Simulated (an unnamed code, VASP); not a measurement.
## Li2S: VASP beside the unnamed code

Wanted: the spread between two codes on one cell, functional and k mesh. The cell comes out of the VASP series on this material, whose earlier steps may have relaxed, scaled or displaced it; both programs get it as it stands.

Main program and level: unnamed code; plane waves, with VASP 6.6.1 beside it; relaxation of cell and atoms at r2SCAN.

## (1) Set-up

It takes space group Fm-3m (No. 225, cubic). Conventional cell: a = 5.677 Å, b = 5.677 Å, c = 5.677 Å, α = 90.00°, β = 90.00°, γ = 90.00°. S has 8 Li at 2.46 Å nearest. Li has 4 S at 2.46 Å nearest. Farther neighbours and most contacts between anions are not listed.

Coordinates:

```cif
data_structure
_symmetry_space_group_name_H-M 'Fm-3m'
_symmetry_Int_Tables_number 225
_cell_length_a 5.6775
_cell_length_b 5.6775
_cell_length_c 5.6775
_cell_angle_alpha 90.000
_cell_angle_beta 90.000
_cell_angle_gamma 90.000
_cell_volume 183.01
loop_
_atom_site_label
_atom_site_type_symbol
_atom_site_symmetry_multiplicity
_atom_site_Wyckoff_symbol
_atom_site_fract_x
_atom_site_fract_y
_atom_site_fract_z
_atom_site_occupancy
S1 S 4 a 0.00000 0.00000 0.00000 1
Li1 Li 8 c 0.25000 0.25000 0.75000 1
```

## (2) the unnamed code: relaxation of cell and atoms, r2SCAN

The unnamed code runs on its default PAW (the set named soft_2) files.

The relaxed volume is the usual yardstick between codes: its relative difference is about their pressure difference at one cell divided by the bulk modulus.

File input.yaml:

```yaml
crystal:
  lattice:
    - [0.0, 2.8387391007, 2.8387391007]
    - [2.8387391007, 0.0, 2.8387391007]
    - [2.8387391007, 2.8387391007, 0.0]
  atoms:
    - { symbol: S, position: [0.0, 0.0, 0.0] }
    - { symbol: Li, position: [0.75, 0.75, 0.75] }
    - { symbol: Li, position: [0.25, 0.25, 0.25] }
hamiltonian:
  xc: r2scan
  pseudopotentials: { kind: paw }
kpoints:
  mp_grid: { grid: [6, 6, 6] }
scf:
  occupations: { method: gaussian, width: 0.03 }
relax:
  f_tol: 0.01
  max_steps: 60
  cell: { stress_tol: 0.05 }
output:
  forces: true
  stress: true
  write_density: true
  write_potential: true
  elf: true
  volumetric_format: npy
```

Command:

```bash
dft run input.yaml --threads 4 --pin off --max-ram 9216MiB --backend cpu --events-out ev --progress --plain --runs-dir out
```

Numbers of over 12 decimals in the logs are rounded to 6 here.

Output:

```text
Engine: dft, aarch64-unknown-linux-gnu
Pseudopotentials: kind: paw
Pseudopotential: S, paw, valence charge 6, recommended cutoff 500 eV (meta_gga), S.paw
Pseudopotential: Li, paw, valence charge 3, recommended cutoff 500 eV (meta_gga), Li.paw
Functional definition: r2SCAN
  parameter k0 = 0.174
  parameter k1 = 0.065
  parameter a1 = 4.9479
  exchange = r2scan_x(k0 = k0, k1 = k1, a1 = a1)
  correlation = r2scan_c
Crystal: 3 atoms, lattice volume = 45.752 Å³
Basis set: ecut = 500 eV, 1211 PW (Γ), exchange–correlation on 120×120×120 points (64 copies of the dense FFT grid, shifted against one another)
Bands: 10, of which v1, the nominal top of the filled ones, is band 6 counted from 1 (5 counted from 0)
Symmetry: 48 space group operations
Space group: Fm-3m (ITA 225), of the structure as read, at distance tolerance 3.6e-5 Å
k-points: 16 of 216
Non-local potential: S, projectors of the file, l = 0: 2, l = 1: 2, l = 2: 2
Non-local potential: Li, projectors of the file, l = 0: 3, l = 1: 2, l = 2: 1
PAW form: soft (Blöchl's): semilocal exchange-correlation on the pseudo side does not see the compensation charge
PAW frozen core: S, regenerated for the run's functional (the file was generated under x = pbe(κ = 0.804, μ = 0.219515), c = pbe(β = 0.066725))
PAW one-centre angular grid: S, 302 points (default); XC on 160 Gauss nodes
PAW one-centre angular grid: Li, 302 points (default); XC on 327 of its mesh's 2665 points in the sphere
Initial density: superposition of atomic densities (neutral atoms: chi_scale 0, normalization atom), corrected by the library's trained network
Initial wavefunctions: pseudopotential atomic-orbital guess
Functional: x = r2scan, c = r2scan; τ floored in thin density (d = 2e-4 eV/Å³)
SCF iter   1: F=—  HF=-1320.549920 eV  |F-HF|=—  |Δ(HF+E_count)|=         —  Δρ=3.61e-3  dr2=2.92e-3  dr2_τ=7.00e-3  ethr=1.77e-3  ⟨swp⟩=5.2  Hψ=1060  notcnv=0
preconditioner: auto → none  [insulator: Δε(μ)=3.843 eV  Ē_g=11.811 eV  σ=0.030 eV  W_gap=1.00  n_scr=8 (ndim 8)  ℏωp=15.5 eV  f_vac=0.002  D(μ)=0.00/eV (n_scr^D=0)  ε∞_Penn≈2.7]
SCF iter   2: F=—  HF=-1320.615237 eV  |F-HF|=—  |Δ(HF+E_count)|=   6.53e-2  Δρ=2.03e-3  dr2=1.19e-3  dr2_τ=2.93e-5  ethr=2.43e-5  ⟨swp⟩=2.8  Hψ=466  notcnv=0
SCF iter   3: F=—  HF=-1320.615630 eV  |F-HF|=—  |Δ(HF+E_count)|=   3.93e-4  Δρ=3.54e-4  dr2=9.65e-5  dr2_τ=8.89e-6  ethr=9.96e-6  ⟨swp⟩=2.1  Hψ=273  notcnv=0
SCF iter   4: F=—  HF=-1320.615653 eV  |F-HF|=—  |Δ(HF+E_count)|=   2.30e-5  Δρ=8.39e-5  dr2=2.17e-6  dr2_τ=2.28e-7  ethr=8.04e-7  ⟨swp⟩=2.1  Hψ=211  notcnv=0
SCF iter   5: F=—  HF=-1320.615658 eV  |F-HF|=—  |Δ(HF+E_count)|=   5.19e-6  Δρ=3.62e-5  dr2=5.72e-7  dr2_τ=4.39e-8  ethr=1.80e-8  ⟨swp⟩=2.4  Hψ=231  notcnv=0
SCF iter   6: F=-1320.615658 eV  HF=-1320.615658 eV  |F-HF|=2.78e-8  |Δ(HF+E_count)|=   4.88e-7  Δρ=1.13e-5  dr2=7.71e-8  dr2_τ=3.53e-9  ethr=8.33e-10  ⟨swp⟩=6.0  Hψ=876  notcnv=0
SCF 1 converged in 6 iterations: F = -1320.615658 eV  dr2 = 7.71e-8
  greatest PAW one-centre occupation: 0.999 electrons in one spin orbital (limit 2), on the Li atom at site 2 (counted from 0), in its partial waves of l = 0
relax step   1: F+E_penalty+E_count = -1320.61565841 eV  Δ(F+E_penalty+E_count) = +0.000e0 eV  max|allowed force component| = 1.465e-17 eV/Å  Δτ_max = 0.0000 Å  P = +0.300 GPa  Ω = 45.752 Å³  (6 SCF iters, dr2 threshold 1.00e-7 eV, accepted)
[...]
relax step   2: F+E_penalty+E_count = -1320.61590034 eV  Δ(F+E_penalty+E_count) = -2.419e-4 eV  max|allowed force component| = 7.363e-17 eV/Å  Δτ_max = 0.0000 Å  P = +0.107 GPa  Ω = 45.957 Å³  energy of the carried Pulay correction = -1.833e-5 eV  (3 SCF iters, dr2 threshold 2.25e-7 eV, accepted)
[...]
relax step   3: F+E_penalty+E_count = -1320.61592857 eV  Δ(F+E_penalty+E_count) = -2.822e-5 eV  max|allowed force component| = 4.279e-17 eV/Å  Δτ_max = 0.0000 Å  P = +0.001 GPa  Ω = 46.072 Å³  energy of the carried Pulay correction = -2.849e-5 eV  (3 SCF iters, dr2 threshold 2.86e-8 eV, accepted)
[...]
relax step   4: F+E_penalty+E_count = -1320.61596363 eV  Δ(F+E_penalty+E_count) = -3.506e-5 eV  max|allowed force component| = 1.889e-17 eV/Å  Δτ_max = 0.0000 Å  P = +0.001 GPa  Ω = 46.072 Å³  stress off target by 9.61e-4 GPa  SCF on the basis re-selected at this cell (its energy is not comparable with the rows above)  (5 SCF iters)
basis re-selected at this cell: Δ(F+E_penalty+E_count) = -3.506e-5 eV, ΔP = +0.000 GPa vs the last step (what re-selecting the basis moved, of the pressure what is left beyond the Pulay correction that the steps carried, after the strain that the cell walked since its last selection, with what the two solves' SCF thresholds leave and, on support functions, any second-order correction that the steps lacked; it is no m [...]
SCF converged after 5 iterations
Free energy (F): -1320.615964 eV
Harris-Foulkes:  -1320.615964 eV  (|F-HF|=4.55e-13)
Internal energy: -1320.615964 eV  (E = F + TS)
E sigma→0 (E₀):  -1320.615964 eV
Fermi energy:    4.031887 eV
--- Per-component energies (eV) ---
  E_band       = -187.061410
  E_kinetic    = 152.810013
  E_local      = -368.281813  (includes V_loc(G=0)·N_el)
  E_nonlocal   = -38.376350
  E_hartree    = 112.159600
  E_xc         = -114.435519
  E_vxc        = -126.819818  (∫ρ·V_xc dr)
  E_paw        = -653.273020  (= ΣΔE_a)
  E_vpaw       = -37.083628  (= ΣTr[D̂ρ^β])
  E_aug_tail   = -0.000206  (compensation charges beyond the density's cutoff)
  E_vtau       = 6.371197  (kinetic-family band-sum trace: ∫τ·v_τ [+ j·A + Jᵃ·Aᵃ] dr)
  E_ewald      = -411.108901
  E_core_change = -0.109767  (= ΣΔE_core)
  E_smearing   = -0.000000  (= −TS)
  E_closure    = -0.000000  (closes the sum)
  Σ components = -1320.615964   (vs F -1320.615964, Δ=0.00e0)
--- Forces (eV/Å), atoms counted from 1 ---
  atom   1  S     -0.00000000     0.00000000    -0.00000000
  atom   2  Li    -0.00000000     0.00000000    -0.00000000
  atom   3  Li    -0.00000000    -0.00000000     0.00000000
  max |Σ_I F_I| component: 2.78e-17 eV/Å
--- Stress (GPa, compression-positive) ---
        0.000961       0.000000      -0.000000
       -0.000000       0.000961      -0.000000
       -0.000000      -0.000000       0.000961
  P = ⅓ Tr σ = 0.0010 GPa (0.010 kbar)
--- Band table (eV; the first three rows and the last of 16) ---
  k-point 0: bands = ["-43.3797", "-43.3379", "-9.4181", "2.0952", "2.0952", "2.0952", "7.0526", "9.0070", "9.0070", "9.0070"]
  k-point 1: bands = ["-43.3767", "-43.3405", "-9.3145", "1.1475", "1.9503", "1.9503", "7.7228", "9.3884", "9.3884", "9.6189"]
  k-point 2: bands = ["-43.3686", "-43.3477", "-9.0868", "-0.2448", "1.6989", "1.6989", "8.5591", "9.4965", "9.4965", "10.7675"]
  k-point 15: bands = ["-43.3611", "-43.3542", "-8.8170", "0.0533", "0.4165", "0.4431", "7.2713", "10.6983", "11.2492", "12.9347"]
--- Relaxed structure (3 steps of the walk, 3 accepted, 1 SCFs on fresh bases) ---
  F+E_penalty+E_count = -1320.61596363 eV   max|allowed force component| = 1.889e-17 eV/Å   (the final SCF, on the basis selected at the relaxed cell)
  cell:  # Å, volume = 46.0715 Å³
    - [0, 2.845341, 2.845341]
    - [2.845341, 0, 2.845341]
    - [2.845341, 2.845341, 0]
  atoms:
    - { symbol: S, position: [0, 0, 0] }
    - { symbol: Li, position: [0.750000, 0.750000, 0.750000] }
    - { symbol: Li, position: [0.25, 0.25, 0.25] }
```

Run time: 1.9 s. Hardware: 4 threads of Arm Neoverse V1, shared host; peak memory 0.44 GiB.

## (3) VASP: relaxation of cell and atoms, r2SCAN

The same cell, functional, mesh and smearing now go to VASP, with its own data sets and cutoff.

Lines of VASP's logs that name or quote its potential files are left out.

File INCAR:

```
SYSTEM = Li2S
PREC = Accurate
ENCUT = 650
EDIFF = 1E-06
NELM = 100
ISMEAR = 0
SIGMA = 0.03
LREAL = .FALSE.
ALGO = Normal
METAGGA = R2SCAN
LASPH = .TRUE.
NBANDS = 12
LORBIT = 11
LWAVE = .FALSE.
LCHARG = .FALSE.
KPAR = 4
IBRION = 2
NSW = 50
ISIF = 3
EDIFFG = -0.006
```

File POSCAR:

```
Li2S
1.0
    0.0000000000      2.8387391007      2.8387391007
    2.8387391007      0.0000000000      2.8387391007
    2.8387391007      2.8387391007      0.0000000000
S Li
1 2
Direct
    0.0000000000      0.0000000000      0.0000000000
    0.7500000000      0.7500000000      0.7500000000
    0.2500000000      0.2500000000      0.2500000000
```

File KPOINTS:

```
Automatic mesh
0
Gamma
6 6 6
0 0 0
```

The projector-augmented-wave data sets are S and Li_sv (PBE family, release 64).

Command:

```bash
mpirun -np 4 vasp_std
```

Output:

```text
[banner, memory and clock lines left out]
running    4 mpi-ranks, on    1 nodes
 distrk:  each k-point on    1 cores,    4 groups
 distr:  one band on    1 cores,    1 groups

 POSCAR found type information on POSCAR S Li
 POSCAR found :  2 types and       3 ions
|                                                                             |
|               ----> ADVICE to this user running VASP <----                  |
|                                                                             |
|     You enforced a specific xc type in the INCAR file but a different       |
|     [... a line on the potential file left out ...]
|     I HOPE YOU KNOW WHAT YOU ARE DOING!                                     |
|                                                                             |

 LDA part: xc-table for (None), standard interpolation
 POSCAR, INCAR and KPOINTS ok, starting setup
 FFT: planning ... GRIDC
 FFT: planning ... GRID_SOFT
 FFT: planning ... GRID
 WAVECAR not read
 entering main loop
       N       E                     dE             d eps       ncg     rms          rms(c)
DAV:   1     0.420923375307E+02    0.42092E+02   -0.61972E+03   384   0.115E+03
DAV:   2    -0.110290394740E+02   -0.53121E+02   -0.51229E+02   464   0.225E+02
DAV:   3    -0.192056394484E+02   -0.81766E+01   -0.81257E+01   724   0.563E+01
DAV:   4    -0.194205457294E+02   -0.21491E+00   -0.21481E+00   532   0.135E+01
DAV:   5    -0.194278658019E+02   -0.73201E-02   -0.73197E-02   584   0.170E+00    0.407E+00
DAV:   6    -0.173526153481E+02    0.20753E+01   -0.76585E-01   560   0.632E+00    0.404E+00
DAV:   7    -0.173759715047E+02   -0.23356E-01   -0.23834E-01   412   0.297E+00    0.201E+00
DAV:   8    -0.173825605942E+02   -0.65891E-02   -0.12795E-02   436   0.987E-01    0.466E-01
DAV:   9    -0.173834586440E+02   -0.89805E-03   -0.36291E-03   432   0.535E-01    0.342E-01
DAV:  10    -0.173834712057E+02   -0.12562E-04   -0.22290E-04   596   0.130E-01    0.198E-01
DAV:  11    -0.173835130178E+02   -0.41812E-04   -0.34883E-04   432   0.149E-01    0.321E-01
DAV:  12    -0.173834887631E+02    0.24255E-04   -0.97909E-05   436   0.894E-02    0.141E-02
DAV:  13    -0.173834886589E+02    0.10423E-06   -0.22500E-06   508   0.166E-02
   1 F= -.17383489E+02 E0= -.17383489E+02  d E =-.173835E+02
 curvature:   0.00 expect dE= 0.000E+00 dE for cont linesearch  0.000E+00
 trial: gam= 0.00000 g(F)=  0.144E-49 g(S)=  0.371E-05 ort = 0.000E+00 (trialstep = 0.100E+01)
 search vector abs. value=  0.371E-05
 reached required accuracy - stopping structural energy minimisation
```

Hardware: 4 MPI ranks of AMD EPYC 7R43 (Zen 3), shared host.

OUTCAR, selected parts (step 3):

```text
ion  position               nearest neighbor table
   1  0.000  0.000  0.000-   2 2.46   2 2.46   2 2.46   2 2.46   3 2.46   3 2.46   3 2.46   3 2.46

  LATTYP: Found a face centered cubic cell.
 ALAT       =     5.6774782014

 Subroutine GETGRP returns: Found 48 space group operations
 (whereof 48 operations were pure point group operations)

The static configuration has the point symmetry O_h .

 Found     16 irreducible k-points:

   k-points           NKPTS =     16   k-points in BZ     NKDIM =     16   number of bands    NBANDS=     12

   dimension x,y,z NGX =    36 NGY =   36 NGZ =   36
   dimension x,y,z NGXF=    72 NGYF=   72 NGZF=   72

   ENCUT  =  650.0 eV  47.77 Ry    6.91 a.u.   8.35  8.35  8.35*2*pi/ulx,y,z

   NELECT =      12.0000    total number of electrons

 k-points in reciprocal lattice and weights: Automatic mesh
   0.00000000  0.00000000  0.00000000       0.005
   0.16666667  0.00000000  0.00000000       0.037
   0.33333333  0.00000000  0.00000000       0.037
   0.50000000  0.00000000  0.00000000       0.019
   0.16666667  0.16666667  0.00000000       0.028
   0.33333333  0.16666667  0.00000000       0.111
   0.50000000  0.16666667  0.00000000       0.111
  -0.33333333  0.16666667  0.00000000       0.111
  -0.16666667  0.16666667  0.00000000       0.056
[...]
-0.33333333  0.33333333  0.16666667       0.111
  -0.33333333  0.50000000  0.16666667       0.056

 average (electrostatic) potential at core
       1 -90.6953       2 -66.1467       3 -66.1467

 E-fermi :   1.4996

 k-point     1 :       0.0000    0.0000    0.0000
  band No.  band energies     occupation
    ...
      2     -44.2979      2.00000
      3     -10.2470      2.00000
      4       1.2572      2.00000
      5       1.2572      2.00000
      6       1.2572      2.00000
      7       6.3508      0.00000
      8       8.1689      0.00000
      9       8.1689      0.00000
     10       8.1692      0.00000
     11      13.0385      0.00000
    ...

 k-point     2 :       0.1667    0.0000    0.0000
  band No.  band energies     occupation
    ...
      2     -44.3004      2.00000
      3     -10.1460      2.00000
      4       0.3159      2.00000
      5       1.1096      2.00000
      6       1.1096      2.00000
      7       6.9987      0.00000
      8       8.5568      0.00000
      9       8.5571      0.00000
     10       8.8227      0.00000
     11      11.8788      0.00000
    ...

 k-point     3 :       0.3333    0.0000    0.0000
  band No.  band energies     occupation
    ...
      2     -44.3077      2.00000
      3      -9.9240      2.00000
      4      -1.0728      2.00000
      5       0.8539      2.00000
      6       0.8539      2.00000
      7       7.8555      0.00000
      8       8.6639      0.00000
      9       8.6641      0.00000
     10       9.9923      0.00000
     11      12.4665      0.00000
    ...

  Total       -0.0087695     -0.0087695     -0.0087695     -0.0000000      0.0000000      0.0000000
  in kB       -0.3070993     -0.3070993     -0.3070993     -0.0000000      0.0000000      0.0000000
  external PRESSURE =      -0.3070993 kB  Pullay stress =       0.0000000 kB

  energy-cutoff  :      650.00
  volume of cell :       45.75
      direct lattice vectors                 reciprocal lattice vectors
     0.000000000  2.838739101  2.838739101    -0.176134538  0.176134538  0.176134538
     2.838739101  0.000000000  2.838739101     0.176134538 -0.176134538  0.176134538
     2.838739101  2.838739101  0.000000000     0.176134538  0.176134538 -0.176134538

 POSITION                                       TOTAL-FORCE (eV/Angst)
 -----------------------------------------------------------------------------------
      0.00000      0.00000      0.00000         0.000000      0.000000      0.000000
      4.25811      4.25811      4.25811        -0.000000     -0.000000     -0.000000
      1.41937      1.41937      1.41937         0.000000      0.000000      0.000000
 -----------------------------------------------------------------------------------
    total drift:                                0.000000      0.000000      0.000000

  FREE ENERGIE OF THE ION-ELECTRON SYSTEM (eV)
  ---------------------------------------------------
  free  energy   TOTEN  =       -17.3834886589 eV

  energy  without entropy=      -17.3834886589  energy(sigma->0) =      -17.38348866

 reached required accuracy - stopping structural energy minimisation

 total charge
# of ion       s       p       d       tot
------------------------------------------
    1        1.290   2.528   0.000   3.819
    2        2.017   0.018   0.000   2.036
    3        2.017   0.018   0.000   2.036
--------------------------------------------------
tot          5.325   2.565   0.000   7.890

[... 3 further parts left out ...]
```

CONTCAR:

```
Li2S
   1.00000000000000
     0.0000000000000000    2.8387391006999998    2.8387391006999998
     2.8387391006999998    0.0000000000000000    2.8387391006999998
     2.8387391006999998    2.8387391006999998    0.0000000000000000
  S               Li
     1     2
Direct
     0.0000000000000000    0.0000000000000000    0.0000000000000000
     0.7500000000000000    0.7500000000000000    0.7500000000000000
     0.2500000000000000    0.2500000000000000    0.2500000000000000
```

## (4) Comparison

Known differences besides the PAW data sets themselves: VASP keeps PBE cores, the unnamed code makes them for the functional; both relaxations stop at a tolerance, which leaves soft axes loose, and VASP keeps its plane-wave basis; the cutoff is 500 eV in the unnamed code and 650 eV in VASP; the unnamed code adds a Pulay correction to the stress that steers its cell, VASP none. Total energies have different zeros and are not compared.

Both answers:

| quantity | unnamed code | VASP | difference |
| --- | --- | --- | --- |
| volume (Å³) | 46.07 | 45.75 | +0.70 % |
| edge a after relaxation, in the typed setting (Å) | 4.024 | 4.015 | +0.23 % |

The walks stopped with 0.00 GPa left in the unnamed code and -0.03 GPa in VASP; each walk ends within a tolerance, so the volume difference is uncertain by about these residues over the bulk modulus, most in soft cells.

## (5) Summary of results

```
difference in volume (relaxation of cell and atoms, r2SCAN) : 0.70 %
```

In words: The difference in volume is 0.70 % (relaxation of cell and atoms, r2SCAN), within the 1.2 % picked in this series as the mark of a large difference, as far as the stopping tolerances let one tell. Differences of this kind measure data sets and numerical settings, not the functional's error against experiment.

[Lines on the potential files, build, host, timing and source positions are cut from VASP's logs without a mark.]

[Logs are printed without paths, hosts, clocks, repeated set-up lines and the standing remarks that a program may print on its own settings, such as how far it seeks lower states.]

[Hosts, paths, dates, database ids (printed as entryN), source tags and the programs' standing remarks are cut or masked in the printed files.]
